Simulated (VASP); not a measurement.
Set up this calculation in VASP 6.6.1, as the native input.

```yaml
Task: relaxation of the atoms
Functional: revPBE
Dispersion: D3
Potentials_or_basis: VASP PAW PBE potentials, release 64 (Te, In_d)
Cutoff: 520 eV
k_mesh: 5 × 5 × 1
Occupations: fermi-dirac, width 0.05 eV
Spin: no spin polarisation
Dipole_correction: yes
Atoms_held_fixed_from_0: "[0, 5, 1, 6]"
Further_INCAR_settings: ALGO = Normal; EDIFF = 1e-06; IBRION = 2; EDIFFG = -0.01; NSW = 40
```

The structure of In4Te5 lies in POSCAR:

```
In4Te5
1.0
    3.6100000000      0.0000000000      0.0000000000
    0.0000000000      3.6100000000      0.0000000000
    0.0000000000      0.0000000000     29.4400000000
Te In
5 4
Selective dynamics
Direct
    0.5000000000      0.5000000000      0.2547554348  F F F
    0.5000000000      0.5000000000      0.3773777174  F F F
    0.5000000000      0.5000000000      0.5000000000  T T T
    0.5000000000      0.5000000000      0.6226222826  T T T
    0.5000000000      0.5000000000      0.7452445652  T T T
    0.0000000000      0.0000000000      0.3160665761  F F F
    0.0000000000      0.0000000000      0.4386888587  F F F
    0.0000000000      0.0000000000      0.5613111413  T T T
    0.0000000000      0.0000000000      0.6839334239  T T T
```

These files were run (other wordings do the same):

INCAR

```
PREC = Accurate
ENCUT = 520
EDIFF = 1E-6
ISMEAR = -1
SIGMA = 0.05
LREAL = False
LASPH = True
NELM = 80
ALGO = Normal
ISIF = 2
LWAVE = False
LCHARG = False
LDIPOL = True
IDIPOL = 3
DIPOL = 0.5 0.5 0.500
GGA = RE
IVDW = 11
IBRION = 2
NSW = 40
EDIFFG = -0.01
```

KPOINTS

```
regular mesh
0
Gamma
  5 5 1
```

Potentials or basis: VASP PAW PBE potentials, release 64 (Te, In_d).

Run with:

```console
$ cat potpaw_PBE.64/Te/POTCAR potpaw_PBE.64/In_d/POTCAR > POTCAR
$ mpirun -np 1 vasp_std > vasp.out
```

It gave:

```json
{"Energy gained by relaxing": "133.5 meV/atom", "Ionic steps": "24", "Band gap on the k mesh": "none (metal or under the smearing width)", "Dispersion energy per atom": "-0.379 eV"}
```

Run time: 37 min on 1 thread of Intel(R) Xeon(R) 6975P-C (Granite Rapids), on a shared host, peak memory 0.52 GiB.
